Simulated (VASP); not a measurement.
# EuAgBi (P6_3/mmc) in VASP: notebook, part 2 of 2

VASP 6.6.1. The steps go on from the part before.

## (3) Single point, PBEsol

File INCAR:

```
PREC = Accurate
ENCUT = 600
EDIFF = 1E-6
ISMEAR = -1
SIGMA = 0.1
LREAL = False
LASPH = True
NELM = 200
ALGO = Normal
ISIF = 2
LWAVE = False
LCHARG = False
GGA = PS
NBANDS = 52
GGA_COMPAT = False
LMAXMIX = 6
```

File KPOINTS:

```
regular mesh
0
Gamma
  6 6 3
```

File POSCAR:

```
EuAgBi
1.0
    4.8770017800      0.0000000000      0.0000000000
   -2.4385008900      4.2236074300      0.0000000000
    0.0000000000      0.0000000000      8.1390000000
Bi Ag Eu
2 2 2
Direct
    0.3333333300      0.6666666700      0.2500000000
    0.6666666700      0.3333333300      0.7500000000
    0.3333333300      0.6666666700      0.7500000000
    0.6666666700      0.3333333300      0.2500000000
    0.0000000000      0.0000000000      0.0000000000
    0.0000000000      0.0000000000      0.5000000000
```

Potentials or basis: VASP PAW PBE potentials, release 64 (Bi_d, Ag, Eu).

Run with:

```bash
> cat potpaw_PBE.64/Bi_d/POTCAR potpaw_PBE.64/Ag/POTCAR potpaw_PBE.64/Eu/POTCAR > POTCAR
> mpirun -np 1 vasp_std > vasp.out
```

OUTCAR:

```text
PREC = Accurate
   ENCUT = 600
   EDIFF = 1E-6
   ISMEAR = -1
   LREAL = False
   LASPH = True
   NELM = 200
   ISIF = 2
   GGA = PS

 ion  position               nearest neighbor table
   1  0.333  0.667  0.250-   4 2.82   4 2.82   4 2.82   6 3.47   5 3.47   6 3.47   5 3.47   6 3.47
                             5 3.47
   2  0.667  0.333  0.750-   3 2.82   3 2.82   3 2.82   6 3.47   5 3.47   5 3.47   6 3.47   5 3.47
                             6 3.47
   3  0.333  0.667  0.750-   2 2.82   2 2.82   2 2.82   6 3.47   5 3.47   6 3.47   5 3.47   6 3.47
                             5 3.47
   4  0.667  0.333  0.250-   1 2.82   1 2.82   1 2.82   6 3.47   5 3.47   5 3.47   6 3.47   5 3.47
                             6 3.47
   5  0.000  0.000  0.000-   1 3.47   2 3.47   3 3.47   4 3.47   1 3.47   3 3.47   2 3.47   4 3.47
                             2 3.47   4 3.47   1 3.47   3 3.47
   6  0.000  0.000  0.500-   1 3.47   2 3.47   3 3.47   4 3.47   1 3.47   3 3.47   2 3.47   4 3.47
                             2 3.47   4 3.47   1 3.47   3 3.47

  LATTYP: Found a hexagonal cell.
 ALAT       =     4.8770017800
 C/A-ratio  =     1.6688531945

[... 182 lines left out ...]
 cond. band min:       5.8635401494   @ k =   0.3333   0.1667   0.3333
 fundamental gap:      0.0009673801
 Fermi energy:         5.8630550598

 k-point     1 :       0.0000    0.0000    0.0000
  band No.  band energies     occupation
      1     -35.3167      2.00000
      2     -35.3099      2.00000
      3     -16.7284      2.00000
      4     -16.7284      2.00000
      5     -16.7227      2.00000
      6     -16.7227      2.00000
[... 759 lines left out ...]
     51       6.6803      0.00056
     52       6.6803      0.00056

------------------------ aborting loop because EDIFF is reached ----------------------------------------

  FORCE on cell =-STRESS in cart. coord.  units (eV):
  Direction    XX          YY          ZZ          XY          YZ          ZX
  --------------------------------------------------------------------------------------
  -------------------------------------------------------------------------------------
  Total       -2.9302979     -2.9302979     -4.7675842      0.0000000      0.0000000      0.0000000
  in kB      -28.0036637    -28.0036636    -45.5618604      0.0000000      0.0000000      0.0000000
  external PRESSURE =     -33.8563959 kB  Pullay stress =       0.0000000 kB

 VOLUME and BASIS-vectors are now :
 -----------------------------------------------------------------------------
  energy-cutoff  :      600.00
  volume of cell :      167.65
      direct lattice vectors                 reciprocal lattice vectors
     4.877001780  0.000000000  0.000000000     0.205044010  0.118382214  0.000000000
    -2.438500890  4.223607430  0.000000000     0.000000000  0.236764429  0.000000000
     0.000000000  0.000000000  8.139000000     0.000000000  0.000000000  0.122865217

 POSITION                                       TOTAL-FORCE (eV/Angst)
 -----------------------------------------------------------------------------------
     -0.00000      2.81574      2.03475         0.000000      0.000000      0.000000
      2.43850      1.40787      6.10425        -0.000000     -0.000000      0.000000
     -0.00000      2.81574      6.10425        -0.000000     -0.000000      0.000000
      2.43850      1.40787      2.03475         0.000000      0.000000      0.000000
      0.00000      0.00000      0.00000        -0.000000     -0.000000      0.000000
      0.00000      0.00000      4.06950         0.000000     -0.000000      0.000000
 -----------------------------------------------------------------------------------
    total drift:                               -0.000021      0.000012      0.000000

  FREE ENERGIE OF THE ION-ELECTRON SYSTEM (eV)
  ---------------------------------------------------
  free  energy   TOTEN  =       -28.6458928698 eV

  energy  without entropy=      -26.7771563903  energy(sigma->0) =      -27.71152463
```

Run time: 8.4 min. Hardware: 1 thread of Intel Xeon 8481C, shared host; peak memory 0.44 GiB.

What came out:

```
Free energy            : -28.6459 eV
Pressure               : -3.4 GPa
Band gap on the k mesh : zero (bands 43 and 44 overlap by 0.03 eV)
```

Stress tensor (GPa, compression positive):
```
-2.80  0.00  0.00
 0.00 -2.80  0.00
 0.00  0.00 -4.56
```

Caveat: the highest band is partly filled, so the run has too few bands; the cell stands under tension; the PAW data sets were made with another functional, which shifts forces and pressure a little; spin-orbit coupling is left out, which moves the levels of the heavy elements; semilocal functionals describe open f shells poorly, which spoils levels, moments and volumes. Spin polarisation is off, so any magnetic state and its effect on volume and gap are missing.
